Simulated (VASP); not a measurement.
# A VASP study of NbC (Niobocarbide) (PBEsol + D3(BJ)): structure first, properties next, part 2 of 4

Wanted: the relaxed cell of NbC (Niobocarbide) and its properties. The start is a cell from a database of measured crystal structures.

VASP 6.6.1; PBEsol with D3(BJ); plane waves and PAW (Nb_sv, C).

Still holding for the runs below: This run has no spin polarisation. Its electron count is odd, so without a moment it is a metal by construction. The k-mesh is coarse for a metal.

So far. Step 2 (Relaxing cell and atoms (PBEsol + D3(BJ))): It ends with forces that vanish by symmetry and a pressure of -0.05 GPa. The volume lies -3.5 % from that of the database's start, which holds the thermal and zero-point expansion of its experiment. Step 3 (Second relaxation): It ends with forces that vanish by symmetry and a pressure of -0.06 GPa. The volume moved by under 0.01 %: the run met its threshold at the first step.

### Step 4. Density, ELF and potential (PBEsol + D3(BJ))

A single point on the relaxed cell gives a clean self-consistent state, with density, ELF and potential written out.

File INCAR:

```
SYSTEM = NbC
PREC = Accurate
ENCUT = 520
EDIFF = 1E-06
NELM = 100
ISMEAR = 0
SIGMA = 0.05
LREAL = .FALSE.
ALGO = Normal
GGA = PS
IVDW = 12
NBANDS = 14
LASPH = .TRUE.
LORBIT = 11
LWAVE = .FALSE.
LCHARG = .TRUE.
ISIF = 2
LELF = .TRUE.
LVHAR = .TRUE.
```

File POSCAR:

```
NbC
1.0
    0.0000000000      2.2081761473      2.2081761473
    2.2081761473      0.0000000000      2.2081761473
    2.2081761473      2.2081761473      0.0000000000
Nb C
1 1
Direct
    0.0000000000      0.0000000000      0.0000000000
    0.5000000000      0.5000000000      0.5000000000
```

File KPOINTS:

```
Automatic mesh
0
Gamma
9 9 9
0 0 0
```

The projector-augmented-wave data sets are Nb_sv and C (PBE family, release 64).

Run with:

```console
$ mpirun -np 2 vasp_std
```

Output:

```text
[banner, memory and clock lines left out]
running    2 mpi-ranks, on    1 nodes
 distrk:  each k-point on    2 cores,    1 groups
 distr:  one band on    1 cores,    2 groups

 POSCAR found type information on POSCAR NbC
 POSCAR found :  2 types and       2 ions
 [... a notice as in an earlier step ...]

 LDA part: xc-table for (Slater+PW92), standard interpolation
 POSCAR, INCAR and KPOINTS ok, starting setup
 FFT: planning ... GRIDC
 FFT: planning ... GRID_SOFT
 FFT: planning ... GRID
 WAVECAR not read
 entering main loop
       N       E                     dE             d eps       ncg     rms          rms(c)
DAV:   1     0.145344112815E+03    0.14534E+03   -0.91342E+03   980   0.122E+03
[... 1 cycle as in an earlier step ...]
DAV:   3    -0.250223413513E+02   -0.75044E+01   -0.72786E+01  1432   0.791E+01
DAV:   4    -0.254108428843E+02   -0.38850E+00   -0.38817E+00  1352   0.177E+01
DAV:   5    -0.254280885211E+02   -0.17246E-01   -0.17241E-01  1528   0.281E+00    0.135E+01
DAV:   6    -0.219355333720E+02    0.34926E+01   -0.88230E+00  1488   0.321E+01    0.371E+00
DAV:   7    -0.218460440503E+02    0.89489E-01   -0.49791E-01  1214   0.767E+00    0.259E+00
DAV:   8    -0.218421188447E+02    0.39252E-02   -0.15711E-01  1398   0.370E+00    0.126E+00
DAV:   9    -0.218339920836E+02    0.81268E-02   -0.35059E-02  1166   0.155E+00    0.379E-01
DAV:  10    -0.218341528488E+02   -0.16077E-03   -0.24282E-03  1352   0.535E-01    0.449E-02
DAV:  11    -0.218341362257E+02    0.16623E-04   -0.11680E-04  1432   0.128E-01    0.162E-02
DAV:  12    -0.218341344350E+02    0.17906E-05   -0.49529E-06  1284   0.251E-02    0.270E-03
DAV:  13    -0.218341343884E+02    0.46598E-07   -0.23037E-07   754   0.549E-03
   1 F= -.22791265E+02 E0= -.22789466E+02  d E =-.359775E-02
```

Run time: 3.4 s. Hardware: 2 MPI ranks of Intel Xeon 6975P-C (Granite Rapids), shared host; peak memory 0.24 GiB; 5.6 s of CPU time.

OUTCAR, selected parts (step 4):

```text
The static configuration has the point symmetry O_h .

 Found     35 irreducible k-points:

   NELECT =      17.0000    total number of electrons

 E-fermi :  12.9651

 Edisp (eV)   -0.95713

  Total      -0.00791    -0.00791    -0.00791     0.00000     0.00000     0.00000
  in kB      -0.58836    -0.58836    -0.58836     0.00000     0.00000     0.00000
  external pressure =       -0.59 kB  Pullay stress =        0.00 kB

 POSITION                                       TOTAL-FORCE (eV/Angst)
 -----------------------------------------------------------------------------------
      0.00000      0.00000      0.00000         0.000000     -0.000000      0.000000
      2.20818      2.20818      2.20818        -0.000000      0.000000     -0.000000
 -----------------------------------------------------------------------------------
    total drift:                                0.000000     -0.000000     -0.000000

  FREE ENERGIE OF THE ION-ELECTRON SYSTEM (eV)
  ---------------------------------------------------
  free  energy   TOTEN  =       -22.7912646665 eV

  energy  without entropy=      -22.7876669185  energy(sigma->0) =      -22.78946579

[... 16 parts as in an earlier step ...]
```

This step gave:

```yaml
scf_cycles: 13
```

Valence electrons inside each PAW sphere by angular momentum. Sphere charges, by row:

```csv
atom,s (e),p (e),d (e),tot (e)
Nb1,2.173,6.095,2.451,10.72
C2,0.881,1.546,0,2.427
```

Electrostatic potential energy in the ac plane of the conventional cell at fractional y = 0.000, with atoms of Nb and C within 0.2 Å of it. With pseudopotentials it is smooth inside the atoms' cores, unlike the true potential.

Ten even steps from '0' (-74 eV) to '9' (-2 eV), each cell a mean:
```
00489745489620
13699976899842
67899999999986
99999987899999
89998643579998
46997300158984
84896100037965
54896200048974
68998421369997
99999866789999
78999999999998
35799988999864
01589844699730
00379658489610
```
Columns run along a (4.4 Å; values clipped at the 3rd and 97th percentile), rows up along c (4.4 Å), edges of the conventional cell, whose origin can differ from the input's. Atoms in or near the plane, at fractional coordinates: Nb at (0.00, 0.00), Nb at (0.50, 0.50), C at (0.50, 0.00), C at (0.00, 0.50).

ELF in the ac plane of the conventional cell at fractional y = 0.000, with atoms of Nb and C within 0.2 Å of it. It is the smooth field of the valence electrons, not physical close to the nuclei.

Ten even steps from '_' (0.11) to '@' (0.75), each cell a mean:
```
@@@@##--**@@==::##@@====%%@@
%%%%==::**@@@@@@@@%%--::**%%
==--....==********++::..::==
====--::..::----::....::--==
@@@@##--..==####**::..++%%@@
**@@@@==--%%@@@@@@**::**@@##
__**@@====%%@@%%@@##--**@@::
::##@@====%%@@@@@@##--**@@==
@@@@%%--::**%%%%%%==::**@@@@
****++::..::====--....==****
--::....::--======--::..::--
##**::..++%%@@@@@@##--..==##
@@@@**::**@@##**@@@@==--%%@@
%%@@##--**@@::__**@@====%%@@
```
Columns run along a (4.4 Å), rows up along c (4.4 Å), edges of the conventional cell, whose origin can differ from the input's. Atoms in or near the plane, at fractional coordinates: Nb at (0.00, 0.00), Nb at (0.50, 0.50), C at (0.50, 0.00), C at (0.00, 0.50).

Valence density in the ac plane of the conventional cell at fractional y = 0.000, with atoms of Nb and C within 0.2 Å of it. It is the smooth field of the valence electrons, not physical close to the nuclei.

Ten even steps from '_' (0.3 e/Å³) to '@' (7.0 e/Å³), each cell a mean:
```
%%**::____........____..==##
==--..______......______..==
..________________________..
____________________________
..________..::--..__________
....______--**##++..____....
......__..==%%@@##--____....
....____..==##%%**::____....
....______..====--..______..
____________....____________
____________________________
--..__________..________..::
##++..____........______--**
@@##--____..........__..==%%
```
Columns run along a (4.4 Å), rows up along c (4.4 Å), edges of the conventional cell, whose origin can differ from the input's. Atoms in or near the plane, at fractional coordinates: Nb at (0.00, 0.00), Nb at (0.50, 0.50), C at (0.50, 0.00), C at (0.00, 0.50).

In this run the pressure is -0.06 GPa, small enough to go on.

### Step 5. Band structure (PBEsol + D3(BJ))

Levels along the symmetry lines show where the bands peak and cross; KPOINTS_OPT computes them in the converged potential.

File INCAR:

```
SYSTEM = NbC
PREC = Accurate
ENCUT = 520
EDIFF = 1E-06
NELM = 100
ISMEAR = 0
SIGMA = 0.05
LREAL = .FALSE.
ALGO = Normal
GGA = PS
IVDW = 12
NBANDS = 20
LASPH = .TRUE.
LORBIT = 11
LWAVE = .FALSE.
LCHARG = .FALSE.
KPAR = 2
```

POSCAR is that of step 4.

KPOINTS is that of step 4.

File KPOINTS_OPT:

```
Line mode
16
Line-mode
Reciprocal
  0.00000000   0.00000000   0.00000000 GAMMA
  0.50000000   0.00000000   0.50000000 X

  0.50000000   0.00000000   0.50000000 X
  0.50000000   0.25000000   0.75000000 W

  0.50000000   0.25000000   0.75000000 W
  0.37500000   0.37500000   0.75000000 K

  0.37500000   0.37500000   0.75000000 K
  0.00000000   0.00000000   0.00000000 GAMMA

  0.00000000   0.00000000   0.00000000 GAMMA
  0.50000000   0.50000000   0.50000000 L

  0.50000000   0.50000000   0.50000000 L
  0.62500000   0.25000000   0.62500000 U

  0.62500000   0.25000000   0.62500000 U
  0.50000000   0.25000000   0.75000000 W

  0.50000000   0.25000000   0.75000000 W
  0.50000000   0.50000000   0.50000000 L

  0.50000000   0.50000000   0.50000000 L
  0.37500000   0.37500000   0.75000000 K

  0.62500000   0.25000000   0.62500000 U
  0.50000000   0.00000000   0.50000000 X
```

Run with:

```console
$ mpirun -np 2 vasp_std
```

Output:

```text
[... set-up lines as in an earlier step ...]
 entering main loop
       N       E                     dE             d eps       ncg     rms          rms(c)
DAV:   1     0.140519828252E+03    0.14052E+03   -0.81872E+03  1400   0.851E+02
DAV:   2    -0.196638252370E+02   -0.16018E+03   -0.15036E+03  1488   0.313E+02
DAV:   3    -0.252497009206E+02   -0.55859E+01   -0.54697E+01  2044   0.574E+01
DAV:   4    -0.254214754875E+02   -0.17177E+00   -0.17105E+00  1948   0.857E+00
DAV:   5    -0.254282784979E+02   -0.68030E-02   -0.68022E-02  1916   0.146E+00    0.135E+01
DAV:   6    -0.219301923796E+02    0.34981E+01   -0.43346E+00  2200   0.225E+01    0.372E+00
DAV:   7    -0.218489219072E+02    0.81270E-01   -0.49953E-01  1840   0.550E+00    0.264E+00
DAV:   8    -0.218435122448E+02    0.54097E-02   -0.10668E-01  2156   0.288E+00    0.152E+00
DAV:   9    -0.218341253957E+02    0.93868E-02   -0.13117E-02  1956   0.109E+00    0.214E-01
DAV:  10    -0.218341551213E+02   -0.29726E-04   -0.80024E-04  1772   0.250E-01    0.792E-02
DAV:  11    -0.218341344338E+02    0.20687E-04   -0.44997E-05  1924   0.599E-02    0.141E-02
DAV:  12    -0.218341345326E+02   -0.98819E-07   -0.23095E-06  1644   0.139E-02
   1 F= -.22791265E+02 E0= -.22789466E+02  d E =-.359711E-02
 Start KPOINTS_OPT (optional k-point list driver)
k-point batch [1-35\160]
       N       E                     dE             ncg
DAV:   1     0.103755789713E+04   -0.20513E+05     1400
DAV:   2    -0.444742059391E+04   -0.54850E+04     1440
DAV:   3    -0.462426771614E+04   -0.17685E+03     2140
DAV:   4    -0.463057610500E+04   -0.63084E+01     1748
DAV:   5    -0.463080794771E+04   -0.23184E+00     2000
DAV:   6    -0.463080994384E+04   -0.19961E-02     1792
DAV:   7    -0.463080997108E+04   -0.27238E-04     2040
DAV:   8    -0.463080997125E+04   -0.17108E-06     1364
[...]
k-point batch [141-160\160]
       N       E                     dE             ncg
DAV:   1     0.101010720990E+05   -0.15173E+05      800
DAV:   2     0.704105649202E+04   -0.30600E+04      832
DAV:   3     0.694252032976E+04   -0.98536E+02     1276
DAV:   4     0.693959783336E+04   -0.29225E+01     1008
DAV:   5     0.693951485355E+04   -0.82980E-01     1140
DAV:   6     0.693951354312E+04   -0.13104E-02     1068
DAV:   7     0.693951349846E+04   -0.44655E-04     1084
DAV:   8     0.693951349824E+04   -0.21969E-06      864
```

Wall time 9 s (2 MPI ranks); peak memory 0.31 GiB; 16 s of CPU time.

Parts of OUTCAR (step 5):

```text
   k-points           NKPTS =     35   k-points in BZ     NKDIM =     35   number of bands    NBANDS=     20

   NELECT =      17.0000    total number of electrons

 E-fermi :  12.9652

 k-point     1 :       0.0000    0.0000    0.0000
  band No.  band energies     occupation
    ...
      7      11.6091      2.00000
      8      11.6091      2.00000
      9      12.7471      2.00000
     10      12.7471      2.00000
     11      12.7471      2.00000
     12      13.3851      0.00000
     13      13.3851      0.00000
     14      21.0324      0.00000
     15      22.9089      0.00000
     16      35.8858      0.00000
    ...

 Edisp (eV)   -0.95713

  Total      -0.00992    -0.00992    -0.00992    -0.00000    -0.00000     0.00000
  in kB      -0.73788    -0.73788    -0.73788    -0.00000    -0.00000     0.00000
  external pressure =       -0.74 kB  Pullay stress =        0.00 kB

 POSITION                                       TOTAL-FORCE (eV/Angst)
 -----------------------------------------------------------------------------------
      0.00000      0.00000      0.00000        -0.000000     -0.000000     -0.000000
      2.20818      2.20818      2.20818         0.000000      0.000000      0.000000
 -----------------------------------------------------------------------------------
    total drift:                                0.000000     -0.000000     -0.000000

  FREE ENERGIE OF THE ION-ELECTRON SYSTEM (eV)
  ---------------------------------------------------
  free  energy   TOTEN  =       -22.7912648107 eV

  energy  without entropy=      -22.7876677037  energy(sigma->0) =      -22.78946626

[... 8 parts as in an earlier step ...]

[... 8 further parts left out ...]
```

Spin-orbit coupling is off here; it would split degenerate levels.

Numbers from this step:

* SCF cycles: 12
* bands: 20
* pressure: -0.07379 GPa

Electronic bands along the path, in eV, zero at the Fermi level; # counts the bands kept:

```csv
point,#1,#2,#3,#4,#5,#6,#7
Γ,-1.36,-1.36,-1.36,-0.22,-0.22,-0.22,0.42
0.53 of the way,-5.56,-3.29,-2.11,-2.11,1.30,3.16,3.16
X,-4.38,-3.83,-1.28,-1.28,2.16,3.50,3.50
0.47 of the way,-4.51,-4.04,-3.15,-0.44,3.20,3.50,3.83
W,-4.77,-4.46,-4.46,1.64,1.64,3.51,5.51
0.47 of the way,-5.07,-4.32,-4.08,0.55,2.39,3.57,5.58
K,-5.29,-4.25,-3.57,-0.30,2.69,3.67,5.91
0.53 of the way,-5.28,-4.38,-3.87,-0.20,1.74,2.06,3.69
Γ,-1.36,-1.36,-1.36,-0.22,-0.22,-0.22,0.42
0.53 of the way,-5.05,-4.11,-4.11,0.45,0.45,1.36,5.96
L,-7.79,-5.29,-5.29,2.32,2.32,3.81,5.86
0.53 of the way,-6.75,-4.69,-4.68,1.18,2.28,3.37,7.15
U,-5.29,-4.25,-3.57,-0.30,2.69,3.67,5.91
0.47 of the way,-5.12,-4.31,-3.99,0.38,2.46,3.59,5.63
W,-4.77,-4.46,-4.46,1.64,1.64,3.51,5.51
0.53 of the way,-6.74,-4.70,-4.68,1.50,1.90,3.44,7.19
L,-7.79,-5.29,-5.29,2.32,2.32,3.81,5.86
0.53 of the way,-6.75,-4.69,-4.68,1.18,2.28,3.37,7.15
K,-5.29,-4.25,-3.57,-0.30,2.69,3.67,5.91
jump to U,-5.29,-4.25,-3.57,-0.30,2.69,3.67,5.91
0.47 of the way,-4.58,-3.98,-2.33,-1.14,3.25,3.58,3.64
X,-4.38,-3.83,-1.28,-1.28,2.16,3.50,3.50
```

Of the projections kept (Nb, C), the largest for each band there; the rest of the weight can lie on other orbitals:

```csv
point,#1,#2,#3,#4,#5,#6,#7
Γ,Nb 1.00,Nb 1.00,Nb 1.00,C 0.96,C 0.96,C 0.96,Nb 1.00
X,Nb 1.00,C 0.64,C 0.85,C 0.85,Nb 1.00,Nb 1.00,Nb 1.00
W,Nb 0.53,Nb 0.64,Nb 0.64,Nb 0.66,Nb 0.66,Nb 1.00,Nb 0.92
K,Nb 0.68,Nb 0.51,Nb 0.52,Nb 0.66,Nb 1.00,Nb 0.82,Nb 0.79
Γ,Nb 1.00,Nb 1.00,Nb 1.00,C 0.96,C 0.96,C 0.96,Nb 1.00
L,Nb 0.63,Nb 0.62,Nb 0.62,Nb 0.97,Nb 0.97,Nb 0.76,Nb 0.56
```

The electronic bands as a text plot (rows in eV, shown from -7.8 to 8.0 only):

```
    7.7 |                 *            *     *       *
    7.0 |      *****     *              *   **      ***   ***  **
    6.4 |    **     ** **     *          * *  ***  **  * *  ***
    5.7 |             *****    *      *   *    *****    *
    5.0 |   *        *     **                                 *
    4.4 |           *        *       *
    3.7 |  *  *************              *** ************** *****
    3.1 | *  *     **      ** ***   *   *   *              *  **
    2.4 |   *    **  * *** ***           *********    ********  *
    1.8 |     ***     *   *   * *  *   **  *      ****** **
    1.1 |* ***       **   *** ** *   ***    *    *         *
    0.4 |***        *  * *   * **** * *      *  *           *
   -0.2 |*              *     * **** *        **             *
   -0.9 |*        **           *** **                         **
   -1.5 |**    ****              ***                            *
   -2.2 |  ****                 *  **                          *
   -2.9 | * *      *            *   *                         *
   -3.5 |  * **  *      *     **     *         *             *  *
   -4.2 |      *****************     **      ********       *****
   -4.8 |   *  *    ****   ****       ***  ***   ** ****  **  **
   -5.5 |    **         **   *           **   ***  *   ***   *
   -6.1 |                 *            *     *      *       *
   -6.8 |                  **           *   *        *     *
   -7.5 |                                ***          *****
         Γ       X    W  K        Γ      L     U  W     L   K|U X
```

There is no gap at this level.

(Part 2 of 4 ends here.)

[Lines on the potential files, build, host, timing and source positions are cut from VASP's logs without a mark.]

[Logs are printed without paths, hosts, clocks, repeated set-up lines and the standing remarks that a program may print on its own settings, such as how far it seeks lower states.]

[Hosts, paths, dates, database ids (printed as entryN), source tags and the programs' standing remarks are cut or masked in the printed files.]

[A measured line is paired with the nearest computed mode of its activity, which favours agreement.]

[In band tables of VASP the shares of atoms and orbitals are scaled to a sum of 1 inside the atoms' spheres.]
